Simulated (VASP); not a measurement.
# Te2Mo (P6_3/mmc) in VASP: single point with PBE+D4

Aim: the single point of Te2Mo with PBE+D4.

Everything below comes from runs of VASP 6.6.1. Logs are shortened: lines on timing, memory, paths and dates and some standing lists are left out, and cuts for length are marked.

**What was measured.**

From “Broadband infrared study of pressure-tunable Fano resonance and metallization transition in 2H-MoTe2”, 2022, pmc:9569381, for a bulk crystal of Te2Mo at 300 K: band gap 0.88 ± 0.05 eV (indirect).

The results are compared with them further down.

### 1 The cell of the first run

The structure is hexagonal, space group P6_3/mmc (No. 194). The conventional cell has a = 3.518 Å, b = 3.518 Å, c = 13.974 Å, α = 90.00°, β = 90.00°, γ = 120.00°. Te (site symmetry 3m) has 3 Mo at 2.72 Å and 6 Te at 3.52 Å within 3.6 Å. Within 3.6 Å of Mo (site symmetry -6m2) lie 6 Te at 2.72 Å and 6 Mo at 3.52 Å.

### 2 Single point, PBE+D4

The input, INCAR:

```
PREC = Accurate
ENCUT = 520
EDIFF = 1E-6
ISMEAR = 1
SIGMA = 0.15
LREAL = False
LASPH = True
NELM = 60
ALGO = Normal
ISIF = 2
LWAVE = False
LCHARG = False
GGA = PE
IVDW = 13
NBANDS = 35
```

The input, KPOINTS:

```
Automatic mesh
0
Gamma
  6 6 2
```

The input, POSCAR:

```
Te2Mo
1.0
    3.5182000000      0.0000000000      0.0000000000
   -1.7591000000      3.0468510000      0.0000000000
    0.0000000000      0.0000000000     13.9736000000
Te Mo
4 2
Direct
    0.3333333333      0.6666666667      0.6210000000
    0.6666666667      0.3333333333      0.1210000000
    0.3333333333      0.6666666667      0.8790000000
    0.6666666667      0.3333333333      0.3790000000
    0.3333333333      0.6666666667      0.2500000000
    0.6666666667      0.3333333333      0.7500000000
```

Potentials or basis: VASP PAW PBE potentials, release 64 (Te, Mo_sv).

On the command line:

```
$ cat potpaw_PBE.64/Te/POTCAR potpaw_PBE.64/Mo_sv/POTCAR > POTCAR
$ mpirun -np 1 vasp_std > vasp.out
```

OUTCAR:

```text
PREC = Accurate
   ENCUT = 520
   EDIFF = 1E-6
   ISMEAR = 1
   LREAL = False
   LASPH = True
   NELM = 60
   ISIF = 2
   GGA = PE
   IVDW = 13

 ion  position               nearest neighbor table
   1  0.333  0.667  0.621-   6 2.72   6 2.72   6 2.72   3 3.61
   2  0.667  0.333  0.121-   5 2.72   5 2.72   5 2.72   4 3.61
   3  0.333  0.667  0.879-   6 2.72   6 2.72   6 2.72   1 3.61
   4  0.667  0.333  0.379-   5 2.72   5 2.72   5 2.72   2 3.61
   5  0.333  0.667  0.250-   2 2.72   4 2.72   2 2.72   4 2.72   2 2.72   4 2.72
   6  0.667  0.333  0.750-   1 2.72   3 2.72   1 2.72   3 2.72   1 2.72   3 2.72

  LATTYP: Found a hexagonal cell.
 ALAT       =     3.5182000000
 C/A-ratio  =     3.9718037633

  Lattice vectors:

 A1 = (   3.5182000000,   0.0000000000,   0.0000000000)
 A2 = (  -1.7591000000,   3.0468510000,   0.0000000000)
 A3 = (   0.0000000000,   0.0000000000,  13.9736000000)

Analysis of symmetry for initial positions (statically):
=====================================================================
 Subroutine PRICEL returns:
 Original cell was already a primitive cell.

 Routine SETGRP: Setting up the symmetry group for a
 hexagonal supercell.

 Subroutine GETGRP returns: Found 24 space group operations
 (whereof 12 operations were pure point group operations)
 out of a pool of 24 trial point group operations.

The static configuration has the point symmetry D_3d.
 The point group associated with its full space group is D_6h.

Analysis of symmetry for dynamics (positions and initial velocities):
=====================================================================
 Subroutine PRICEL returns:
 Original cell was already a primitive cell.

 Routine SETGRP: Setting up the symmetry group for a
 hexagonal supercell.

 Subroutine GETGRP returns: Found 24 space group operations
 (whereof 12 operations were pure point group operations)
 out of a pool of 24 trial point group operations.

The dynamic configuration has the point symmetry D_3d.
 The point group associated with its full space group is D_6h.

 Subroutine INISYM returns: Found 24 space group operations
 (whereof 12 operations are pure point group operations),
 and found     1 'primitive' translations

----------------------------------------------------------------------------------------

                                     Primitive cell

  volume of cell :     149.7890

  direct lattice vectors                    reciprocal lattice vectors
[... 87 lines left out ...]
   NSW    =      0    number of steps for IOM
   IBRION =     -1    ionic relax: 0-MD 1-quasi-New 2-CG
   NFREE  =      0    steps in history (QN), initial steepest desc. (CG)
   ISIF   =      2    stress and relaxation
   ISYM   =      2    0-nonsym 1-usesym 2-fastsym
   POTIM  = 0.5000    time-step for ionic-motion
   TEBEG  =    0.0;   TEEND  =   0.0 temperature during run
   PSTRESS=    0.0 pullay stress
   NELECT =      52.0000    total number of electrons
   NUPDOWN=      -1.0000    fix difference up-down
   EMIN   =  10.00;   EMAX   =-10.00  energy-range for DOS
   EFERMI =   0.00;   METHOD = LEGACY
   ISMEAR =     1;   SIGMA  =   0.15  broadening in eV -4-tet -1-fermi 0-gaus
   EFERMI_NEDOS =   21; number of points for ismear=-14 and -15
   IALGO  =     38    algorithm
   IMIX   =      4    mixing-type and parameters
     AMIX     =   0.40;   BMIX     =  1.00
     AMIX_MAG =   1.60;   BMIX_MAG =  1.00
  volume/ion in A,a.u.               =      24.96       168.47
  Fermi-wavevector in a.u.,A,eV,Ry     =   1.150578  2.174276 18.011786  1.323829
  Thomas-Fermi vector in A             =   2.287241
   LORBIT       =      0    0 simple, 1 ext, 2 COOP (PROOUT), +10 PAW based schemes
   GGA     = PE    functional components
   LHFCALC =     F    Hartree Fock is set to
   AEXX    =    0.0000 exact exchange contribution
   IVDW    =    13    specifies the selected vdW correction
   LEPSILON=     F    determine dielectric tensor
   LRPA    =     F    only Hartree local field effects (RPA)
 non-spin polarized calculation
 Methfessel and Paxton  Order N= 1 SIGMA  =   0.15
  energy-cutoff  :      520.00
  volume of cell :      149.79
 maximum number of plane-waves:      4095
 NGX is ok and might be reduce to    28
   NGX = 13   NGY = 13   NGZ = 51

 number of electron      51.9999997 magnetization

 Free energy of the ion-electron system (eV)
  ---------------------------------------------------
  ext. energy  EPLUGINS =         0.00000000
  ---------------------------------------------------
  free energy    TOTEN  =       -35.98569304 eV

  energy without entropy =      -35.98688151  energy(sigma->0) =      -35.98608920

 E-fermi :   8.2230     XC(G=0): -10.4426

 val. band max:        8.1546737781   @ k =   0.0000   0.0000   0.0000
 cond. band min:       8.9777957566   @ k =   0.1667   0.1667   0.0000
 fundamental gap:      0.8231219785
 Fermi energy:         8.2230493463

 k-point     1 :       0.0000    0.0000    0.0000
  band No.  band energies     occupation
      1     -52.6643      2.00000
      2     -52.6643      2.00000
      3     -26.8351      2.00000
      4     -26.8351      2.00000
      5     -26.7061      2.00000
      6     -26.7061      2.00000
[... 521 lines left out ...]
     34      11.7797      0.00000
     35      13.1140      0.00000

------------------------ aborting loop because EDIFF is reached ----------------------------------------

  DFT-D4 for vdW energy calculation

  Edisp (eV):   -3.36026

  FORCE on cell =-STRESS in cart. coord.  units (eV):
  Direction    XX          YY          ZZ          XY          YZ          ZX
  --------------------------------------------------------------------------------------
  -------------------------------------------------------------------------------------
  Total      -0.52666    -0.52666     0.05373     0.00000     0.00000     0.00000
  in kB      -5.63322    -5.63322     0.57467     0.00000     0.00000     0.00000
  external pressure =       -3.56 kB  Pullay stress =        0.00 kB

 VOLUME and BASIS-vectors are now :
 -----------------------------------------------------------------------------
  energy-cutoff  :      520.00
  volume of cell :      149.79
      direct lattice vectors                 reciprocal lattice vectors
     3.518200000  0.000000000  0.000000000     0.284236257  0.164103857  0.000000000
    -1.759100000  3.046851000  0.000000000     0.000000000  0.328207713  0.000000000
     0.000000000  0.000000000 13.973600000     0.000000000  0.000000000  0.071563520

 POSITION                                       TOTAL-FORCE (eV/Angst)
 -----------------------------------------------------------------------------------
     -0.00000      2.03123      8.67761         0.000000     -0.000000     -0.166614
      1.75910      1.01562      1.69081        -0.000000      0.000000     -0.166614
     -0.00000      2.03123     12.28279         0.000000     -0.000000      0.166614
      1.75910      1.01562      5.29599        -0.000000      0.000000      0.166614
     -0.00000      2.03123      3.49340         0.000000     -0.000000     -0.000000
      1.75910      1.01562     10.48020        -0.000000      0.000000     -0.000000
 -----------------------------------------------------------------------------------
    total drift:                               -0.000000      0.000000     -0.000000

  FREE ENERGIE OF THE ION-ELECTRON SYSTEM (eV)
  ---------------------------------------------------
  free  energy   TOTEN  =       -39.3459492792 eV

  energy  without entropy=      -39.3471377430  energy(sigma->0) =      -39.34634543
```

stdout:

```text
POSCAR found type information on POSCAR TeMo
 POSCAR found :  2 types and       6 ions
 scaLAPACK will be used
 LDA part: xc-table for (Slater+PW92), standard interpolation
 POSCAR, INCAR and KPOINTS ok, starting setup
 FFT: planning ... GRIDC
 FFT: planning ... GRID_SOFT
 FFT: planning ... GRID
 WAVECAR not read
 entering main loop
```

It took 1.7 min on 1 thread of AMD EPYC 7R43 (Zen 3), shared host; peak memory 0.27 GiB.

Results:

* Free energy: -39.3459 eV
* Pressure: -0.4 GPa
* Largest force: 0.167 eV/Å
* Band gap on the k mesh: 0.82 eV, indirect (least direct gap 1.04 eV)
* Dispersion energy per atom: -0.560 eV

Forces in eV/Å, atoms in the order of the input:
```
Te   0.000  0.000 -0.167
Te   0.000  0.000 -0.167
Te   0.000  0.000  0.167
Te   0.000  0.000  0.167
Mo   0.000  0.000  0.000
Mo   0.000  0.000  0.000
```

Levels at points of the mesh, in eV from the valence-band top:
| k point | band 23 | band 24 | band 25 | band 26 | band 27 | band 28 | band 29 | band 30 |
| --- | --- | --- | --- | --- | --- | --- | --- | --- |
| (0.00, 0.00, 0.00) | -1.02 | -1.02 | -0.32 | 0.00 | 2.90 | 2.90 | 3.03 | 3.03 |
| (0.50, 0.00, 0.00) | -1.01 | -0.96 | -0.61 | -0.32 | 1.26 | 1.32 | 1.45 | 1.78 |
| (0.00, 0.00, 0.50) | -1.04 | -1.04 | -0.08 | -0.08 | 2.94 | 2.94 | 2.94 | 2.94 |
| (0.50, 0.00, 0.50) | -0.97 | -0.97 | -0.46 | -0.46 | 1.29 | 1.29 | 1.64 | 1.64 |

Caveat: spin-orbit coupling is left out, which moves the levels of the heavy elements.

### 3 How close it comes

Step 2. Measured gap of Te2Mo: 0.88 eV (indirect; 300 K; quoted in “Broadband infrared study of pressure-tunable Fano resonance and metallization transition in 2H-MoTe2”, 2022, pmc:9569381). This calculation gives 0.82 eV (-0.06 eV). Spin-orbit coupling on Mo, Te is left out. The value is that of PBE+D4 on a finite k mesh, which can miss the band edges, without temperature or zero-point motion. Semilocal functionals fall short of measured gaps as a rule.
